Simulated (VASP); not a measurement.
# Si (R-3m) in VASP: further runs

The runs below take Si through single point, with PBE.

Everything below comes from runs of VASP 6.6.1. Logs are shortened: lines on timing, memory, paths and dates and some standing lists are left out, and cuts for length are marked.

**1. The cell of the first run**

The structure is trigonal, space group R-3m (No. 166). The conventional cell has a = 4.050 Å, b = 4.050 Å, c = 8.964 Å, α = 90.00°, β = 90.00°, γ = 120.00°. Si (site symmetry 3m) has 4 Si at 2.24 to 2.45 Å within 3.0 Å.

**2. Single point, PBE**

INCAR reads:

```
ALGO = Normal
EDIFF = 1E-6
ENCUT = 520
GGA = PE
ISIF = 2
ISMEAR = 0
LASPH = T
LCHARG = F
LREAL = F
LWAVE = F
NBANDS = 11
NELM = 80
PREC = Accurate
SIGMA = 0.02
```

KPOINTS reads:

```
k-points
0
Gamma
  9 9 9
```

POSCAR reads:

```
Si
1.0
    4.0500342343      0.0000000000      0.0000000000
   -2.0250171172      3.5074325331      0.0000000000
    2.0250171172     -1.1691441777      2.9881453266
Si
2
Direct
    0.0000000000      0.0000000000      0.0000000000
    0.7500000000      0.2500000000      0.7500000000
```

Potentials or basis: VASP PAW PBE potentials, release 64 (Si).

On the command line:

```console
$ cat potpaw_PBE.64/Si/POTCAR > POTCAR
$ mpirun -np 1 vasp_std > vasp.out
```

OUTCAR:

```text
EDIFF = 1E-6
   ENCUT = 520
   GGA = PE
   ISIF = 2
   ISMEAR = 0
   LASPH = T
   LREAL = F
   NELM = 80
   PREC = Accurate

 ion  position               nearest neighbor table
   1  0.000  0.000  0.000-   2 2.24   2 2.45   2 2.45   2 2.45
   2  0.750  0.250  0.750-   1 2.24   1 2.45   1 2.45   1 2.45

  LATTYP: Found a trigonal (rhomboedric) cell.
 ALAT       =     3.7942858255
 COS(alpha) =     0.4303248098

  Lattice vectors:

 A1 = (   0.0000000000,   2.3382883554,   2.9881453266)
 A2 = (  -2.0250171171,  -1.1691441777,   2.9881453266)
 A3 = (   2.0250171172,  -1.1691441777,   2.9881453266)

Analysis of symmetry for initial positions (statically):
=====================================================================
 Subroutine PRICEL returns:
 Original cell was already a primitive cell.

 Routine SETGRP: Setting up the symmetry group for a
 trigonal (rhombohedral) supercell.

 Subroutine GETGRP returns: Found 12 space group operations
 (whereof  6 operations were pure point group operations)
 out of a pool of 12 trial point group operations.

The static configuration has the point symmetry C_3v.
 The point group associated with its full space group is D_3d.

Analysis of symmetry for dynamics (positions and initial velocities):
=====================================================================
 Subroutine PRICEL returns:
 Original cell was already a primitive cell.

 Routine SETGRP: Setting up the symmetry group for a
 trigonal (rhombohedral) supercell.

 Subroutine GETGRP returns: Found 12 space group operations
 (whereof  6 operations were pure point group operations)
 out of a pool of 12 trial point group operations.

The dynamic configuration has the point symmetry C_3v.
 The point group associated with its full space group is D_3d.

 Subroutine INISYM returns: Found 12 space group operations
 (whereof  6 operations are pure point group operations),
 and found     1 'primitive' translations

----------------------------------------------------------------------------------------

                                     Primitive cell

  volume of cell :      42.4473

  direct lattice vectors                    reciprocal lattice vectors
     4.050034234  0.000000000  0.000000000     0.246911493  0.142554417 -0.111551915
    -2.025017117  3.507432533  0.000000000     0.000000000  0.285108834  0.111551915
     2.025017117 -1.169144178  2.988145327     0.000000000  0.000000000  0.334655745

  length of vectors
     4.050034234  4.050034234  3.794285826     0.306154988  0.306154988  0.334655745

  position of ions in fractional coordinates (direct lattice)
     0.000000000  0.000000000  0.000000000
     0.750000000  0.250000000  0.750000000

  ion indices of the primitive-cell ions
   primitive index   ion index
                 1           1
                 2           2

----------------------------------------------------------------------------------------

 KPOINTS: k-points

Automatic generation of k-mesh.
 Grid dimensions read from file:
 generate k-points for:    9    9    9

 Generating k-lattice:

  Cartesian coordinates                     Fractional coordinates (reciprocal lattice)
     0.027434610  0.015839380 -0.012394657     0.111111111  0.000000000  0.000000000
     0.000000000  0.031678759  0.012394657     0.000000000  0.111111111  0.000000000
     0.000000000  0.000000000  0.037183972     0.000000000  0.000000000  0.111111111

  Length of vectors
     0.034017221  0.034017221  0.037183972

  Shift w.r.t. Gamma in fractional coordinates (k-lattice)
     0.000000000  0.000000000  0.000000000

 Subroutine IBZKPT returns following result:
 ===========================================

 Found     85 irreducible k-points:

 Following reciprocal coordinates:
            Coordinates               Weight
  0.000000  0.000000  0.000000      1.000000
  0.111111 -0.000000  0.000000      6.000000
  0.222222  0.000000  0.000000      6.000000
  0.333333  0.000000  0.000000      6.000000
  0.444444  0.000000  0.000000      6.000000
  0.111111  0.111111  0.000000      6.000000
[... 16 lines left out ...]
 -0.333333  0.333333  0.000000      6.000000
  0.444444  0.444444  0.000000      6.000000
 [... further k-points ...]
   k-points           NKPTS =     85   k-points in BZ     NKDIM =     85   number of bands    NBANDS=     11
   number of dos      NEDOS =    301   number of ions     NIONS =      2
   total plane-waves  NPLWV =  25200
   dimension x,y,z NGX =    30 NGY =   30 NGZ =   28
   dimension x,y,z NGXF=    60 NGYF=   60 NGZF=   56
   ions per type =               2
   NGX,Y,Z   is equivalent  to a cutoff of  12.31, 12.31, 12.27 a.u.
   NGXF,Y,Z  is equivalent  to a cutoff of  24.63, 24.63, 24.54 a.u.
 SYSTEM =  unknown system
   PREC   = accura    normal or accurate (medium, high low for compatibility)
   ISTART =      0    job   : 0-new  1-cont  2-samecut
   ICHARG =      2    charge: 1-file 2-atom 10-const
   ISPIN  =      1    spin polarized calculation?
   LNONCOLLINEAR =      F non collinear calculations
   LSORBIT =      F    spin-orbit coupling
   LASPH  =      T    aspherical Exc in radial PAW
   ENCUT  =  520.0 eV  38.22 Ry    6.18 a.u.   7.53  7.53  7.05*2*pi/ulx,y,z
   NELM   =     80;   NELMIN=  2; NELMDL= -5     # of ELM steps
   EDIFF  = 0.1E-05   stopping-criterion for ELM
   LREAL  =      F    real-space projection
   EDIFFG = 0.1E-04   stopping-criterion for IOM
   NSW    =      0    number of steps for IOM
   IBRION =     -1    ionic relax: 0-MD 1-quasi-New 2-CG
   NFREE  =      0    steps in history (QN), initial steepest desc. (CG)
   ISIF   =      2    stress and relaxation
   ISYM   =      2    0-nonsym 1-usesym 2-fastsym
   POTIM  = 0.5000    time-step for ionic-motion
   TEBEG  =    0.0;   TEEND  =   0.0 temperature during run
   PSTRESS=    0.0 pullay stress
   NELECT =       8.0000    total number of electrons
   NUPDOWN=      -1.0000    fix difference up-down
   EMIN   =  10.00;   EMAX   =-10.00  energy-range for DOS
   EFERMI =   0.00;   METHOD = LEGACY
   ISMEAR =     0;   SIGMA  =   0.02  broadening in eV -4-tet -1-fermi 0-gaus
   EFERMI_NEDOS =   21; number of points for ismear=-14 and -15
   IALGO  =     38    algorithm
   IMIX   =      4    mixing-type and parameters
     AMIX     =   0.40;   BMIX     =  1.00
     AMIX_MAG =   1.60;   BMIX_MAG =  1.00
  volume/ion in A,a.u.               =      21.22       143.22
  Fermi-wavevector in a.u.,A,eV,Ry     =   0.938617  1.773728 11.986749  0.881001
  Thomas-Fermi vector in A             =   2.065846
   LORBIT       =      0    0 simple, 1 ext, 2 COOP (PROOUT), +10 PAW based schemes
   GGA     = PE    functional components
   LHFCALC =     F    Hartree Fock is set to
   AEXX    =    0.0000 exact exchange contribution
   IVDW    =     0    specifies the selected vdW correction
   LEPSILON=     F    determine dielectric tensor
   LRPA    =     F    only Hartree local field effects (RPA)
 non-spin polarized calculation
 Gauss-broadening in eV      SIGMA  =   0.02
  energy-cutoff  :      520.00
  volume of cell :       42.45
 maximum number of plane-waves:      1161
 NGX is ok and might be reduce to    30
   NGX = 15   NGY = 15   NGZ = 15

 number of electron       8.0000000 magnetization

 Free energy of the ion-electron system (eV)
  ---------------------------------------------------
  ext. energy  EPLUGINS =         0.00000000
  ---------------------------------------------------
  free energy    TOTEN  =       -10.65732146 eV

  energy without entropy =      -10.65732146  energy(sigma->0) =      -10.65732146

 E-fermi :   5.3652     XC(G=0):  -9.1817

 val. band max:        5.2646651199   @ k =   0.0000   0.0000   0.0000
 cond. band min:       5.7453703437   @ k =  -0.4444   0.4444  -0.0000
 fundamental gap:      0.4807052239
 Fermi energy:         5.3651908422

 k-point     1 :       0.0000    0.0000    0.0000
  band No.  band energies     occupation
      1      -6.3484      2.00000
      2       5.2336      2.00000
      3       5.2336      2.00000
      4       5.2647      2.00000
      5       7.1948      0.00000
      6       7.2997      0.00000
      7       7.2997      0.00000
      8       9.6476      0.00000
      9      13.0249      0.00000
     10      13.0249      0.00000
     11      13.1366      0.00000

 k-point     2 :       0.1111   -0.0000    0.0000
  band No.  band energies     occupation
      1      -6.2042      2.00000
      2       3.7738      2.00000
      3       5.0512      2.00000
      4       5.0621      2.00000
      5       7.3424      0.00000
      6       7.5882      0.00000
      7       8.4783      0.00000
      8       9.9257      0.00000
      9      12.5709      0.00000
     10      12.6944      0.00000
     11      13.7934      0.00000

 k-point     3 :       0.2222    0.0000    0.0000
  band No.  band energies     occupation
      1      -5.7834      2.00000
      2       1.7767      2.00000
      3       4.6968      2.00000
      4       4.7318      2.00000
      5       7.2670      0.00000
      6       8.0711      0.00000
      7       9.2918      0.00000
      8      11.2499      0.00000
      9      12.1891      0.00000
     10      12.8122      0.00000
     11      14.3878      0.00000

 k-point     4 :       0.3333    0.0000    0.0000
  band No.  band energies     occupation
      1      -5.1400      2.00000
      2       0.0166      2.00000
      3       4.3979      2.00000
      4       4.4865      2.00000
      5       7.0190      0.00000
      6       8.2410      0.00000
      7       9.4782      0.00000
      8      12.4584      0.00000
      9      12.7344      0.00000
     10      13.7194      0.00000
     11      14.6823      0.00000
[... 239 lines left out ...]
 k-point    22 :      -0.4444    0.3333    0.0000
  band No.  band energies     occupation
      1      -3.8754      2.00000
      2      -0.7184      2.00000
      3       2.1017      2.00000
      4       3.1746      2.00000
      5       6.4238      0.00000
      6       7.1493      0.00000
      7      12.1311      0.00000
      8      12.9491      0.00000
      9      15.5215      0.00000
     10      16.0567      0.00000
     11      16.9651      0.00000

 k-point    23 :      -0.3333    0.3333    0.0000
  band No.  band energies     occupation
      1      -4.5435      2.00000
      2       0.2896      2.00000
      3       2.6550      2.00000
      4       3.2992      2.00000
      5       6.0304      0.00000
      6       7.4162      0.00000
      7      11.9806      0.00000
      8      12.2397      0.00000
      9      14.5876      0.00000
     10      14.9949      0.00000
     11      17.7775      0.00000

 k-point    24 :       0.4444    0.4444    0.0000
  band No.  band energies     occupation
      1      -2.7758      2.00000
      2      -1.9804      2.00000
      3       1.8038      2.00000
      4       3.0213      2.00000
      5       6.4854      0.00000
      6       6.5506      0.00000
      7      13.3539      0.00000
      8      14.5784      0.00000
      9      14.9734      0.00000
     10      15.4933      0.00000
     11      17.7279      0.00000

 [... further k-points ...]
[... 5 lines left out ...]
  --------------------------------------------------------------------------------------
  -------------------------------------------------------------------------------------
  Total       -2.2852707     -2.2852707      3.1287829      0.0000000      0.0000000      0.0000000
  in kB      -86.2578245    -86.2578245    118.0962970      0.0000000      0.0000000      0.0000000
  external PRESSURE =     -18.1397840 kB  Pullay stress =       0.0000000 kB

 VOLUME and BASIS-vectors are now :
 -----------------------------------------------------------------------------
  energy-cutoff  :      520.00
  volume of cell :       42.45
      direct lattice vectors                 reciprocal lattice vectors
     4.050034234  0.000000000  0.000000000     0.246911493  0.142554417 -0.111551915
    -2.025017117  3.507432533  0.000000000     0.000000000  0.285108834  0.111551915
     2.025017117 -1.169144178  2.988145327     0.000000000  0.000000000  0.334655745

 POSITION                                       TOTAL-FORCE (eV/Angst)
 -----------------------------------------------------------------------------------
      0.00000      0.00000      0.00000        -0.000000      0.000000     -1.266754
      4.05003     -0.00000      2.24111         0.000000     -0.000000      1.266754
 -----------------------------------------------------------------------------------
    total drift:                                0.000000      0.000000      0.000000

  FREE ENERGIE OF THE ION-ELECTRON SYSTEM (eV)
  ---------------------------------------------------
  free  energy   TOTEN  =       -10.6573214588 eV

  energy  without entropy=      -10.6573214588  energy(sigma->0) =      -10.65732146
```

Run time: 55 s. Hardware: 1 thread of Intel Xeon 8259CL, shared host; peak memory 0.17 GiB.

Results:

* Free energy: -10.6573 eV
* Pressure: -1.8 GPa
* Largest force: 1.267 eV/Å
* Band gap on the k mesh: 0.48 eV (least direct gap 1.93 eV)

Forces on the atoms (eV/Å):
```
Si   0.000  0.000 -1.267
Si   0.000  0.000  1.267
```

Stress tensor (GPa, compression positive):
```
-8.63  0.00  0.00
 0.00 -8.63  0.00
 0.00  0.00 11.81
```

Caveat: forces of over 1 eV/Å act on the atoms, so gaps and moduli don't describe the material at rest. A k mesh can miss the band edges.

**3. Single point, PBE**

This run uses another cell than the first one, of 22.04 Å³/atom.

INCAR reads:

```
SYSTEM = Si
PREC = Accurate
ENCUT = 520
EDIFF = 1E-6
ISMEAR = 0
SIGMA = 0.02
LREAL = .False.
LASPH = .True.
NELM = 80
ALGO = Normal
ISIF = 2
LWAVE = .False.
LCHARG = .True.
GGA = PE
LELF = .True.
LVHAR = .True.
NBANDS = 11
```

KPOINTS reads:

```
Automatic mesh
0
Gamma
  9 9 9
  0 0 0
```

POSCAR reads:

```
Si
1.0
    4.0500342343      0.0000000000      0.0000000000
   -2.0250171172      3.5074325331      0.0000000000
    2.0250171172     -1.1691441777      3.1028099211
Si
2
Direct
    0.0024123107     -0.0024123107     -0.0072369322
    0.7475876893      0.2524123107      0.7572369322
```

Potentials or basis: VASP PAW PBE potentials, release 64 (Si).

On the command line:

```console
$ cat potpaw_PBE.64/Si/POTCAR > POTCAR
$ mpirun -np 1 vasp_std > vasp.out
```

OUTCAR:

```text
SYSTEM = Si
   PREC = Accurate
   ENCUT = 520
   EDIFF = 1E-6
   ISMEAR = 0
   LREAL = .False.
   LASPH = .True.
   NELM = 80
   ISIF = 2
   GGA = PE

 ion  position               nearest neighbor table
   1  0.002  0.998  0.993-   2 2.37   2 2.45   2 2.45   2 2.45
   2  0.748  0.252  0.757-   1 2.37   1 2.45   1 2.45   1 2.45

  LATTYP: Found a trigonal (rhomboedric) cell.
 ALAT       =     3.8852312466
 COS(alpha) =     0.4566825582

  Lattice vectors:

[... 527 lines left out ...]

  FORCE on cell =-STRESS in cart. coord.  units (eV):
  Direction    XX          YY          ZZ          XY          YZ          ZX
  --------------------------------------------------------------------------------------
  -------------------------------------------------------------------------------------
  Total       -2.3063361     -2.3063361      0.0071425      0.0000000      0.0000000      0.0000000
  in kB      -83.8358927    -83.8358927      0.2596311      0.0000000      0.0000000      0.0000000
  external PRESSURE =     -55.8040514 kB  Pullay stress =       0.0000000 kB

 VOLUME and BASIS-vectors are now :
 -----------------------------------------------------------------------------
  energy-cutoff  :      520.00
  volume of cell :       44.08
      direct lattice vectors                 reciprocal lattice vectors
     4.050034234  0.000000000  0.000000000     0.246911493  0.142554417 -0.107429505
    -2.025017117  3.507432533  0.000000000     0.000000000  0.285108834  0.107429505
     2.025017117 -1.169144178  3.102809921     0.000000000  0.000000000  0.322288514

 POSITION                                       TOTAL-FORCE (eV/Angst)
 -----------------------------------------------------------------------------------
     -0.00000      2.33829      3.08036         0.000000     -0.000000      0.002820
      4.05003     -0.00000      2.34956        -0.000000      0.000000     -0.002820
 -----------------------------------------------------------------------------------
    total drift:                               -0.000000      0.000000     -0.000000

  FREE ENERGIE OF THE ION-ELECTRON SYSTEM (eV)
  ---------------------------------------------------
  free  energy   TOTEN  =       -10.7383953164 eV

  energy  without entropy=      -10.7383953164  energy(sigma->0) =      -10.73839532
```

OSZICAR:

```text
N       E                     dE             d eps       ncg     rms          rms(c)
DAV:   1     0.597465950765E+01    0.59747E+01   -0.31648E+03  1870   0.556E+02
DAV:   2    -0.103341340911E+02   -0.16309E+02   -0.15642E+02  2452   0.809E+01
DAV:   3    -0.108745950502E+02   -0.54046E+00   -0.53872E+00  2417   0.124E+01
DAV:   4    -0.108791565576E+02   -0.45615E-02   -0.45608E-02  2184   0.143E+00
DAV:   5    -0.108792103952E+02   -0.53838E-04   -0.53837E-04  2434   0.146E-01    0.431E+00
DAV:   6    -0.107822767802E+02    0.96934E-01   -0.55428E-02  2143   0.102E+00    0.260E+00
DAV:   7    -0.107368415792E+02    0.45435E-01   -0.11213E-01  2149   0.153E+00    0.160E-01
DAV:   8    -0.107381612137E+02   -0.13196E-02   -0.79662E-03  2089   0.504E-01    0.103E-01
DAV:   9    -0.107383254721E+02   -0.16426E-03   -0.26051E-04  2316   0.983E-02    0.663E-02
DAV:  10    -0.107383926676E+02   -0.67196E-04   -0.82068E-05  2123   0.479E-02    0.166E-02
DAV:  11    -0.107383944330E+02   -0.17654E-05   -0.55221E-06  2398   0.124E-02    0.768E-03
DAV:  12    -0.107383953164E+02   -0.88344E-06   -0.97979E-07  2023   0.591E-03
   1 F= -.10738395E+02 E0= -.10738395E+02  d E =-.535741E-20
```

Wall time 63 s (1 thread of Intel Xeon 8259CL, shared host); peak memory 0.17 GiB.

What came out:

```
Free energy            : -10.7384 eV
Pressure               : -5.6 GPa
Band gap on the k mesh : 0.35 eV (least direct gap 1.61 eV)
```

Forces on the atoms (eV/Å):
```
Si   0.000  0.000  0.003
Si   0.000  0.000 -0.003
```

A k mesh can miss the band edges.
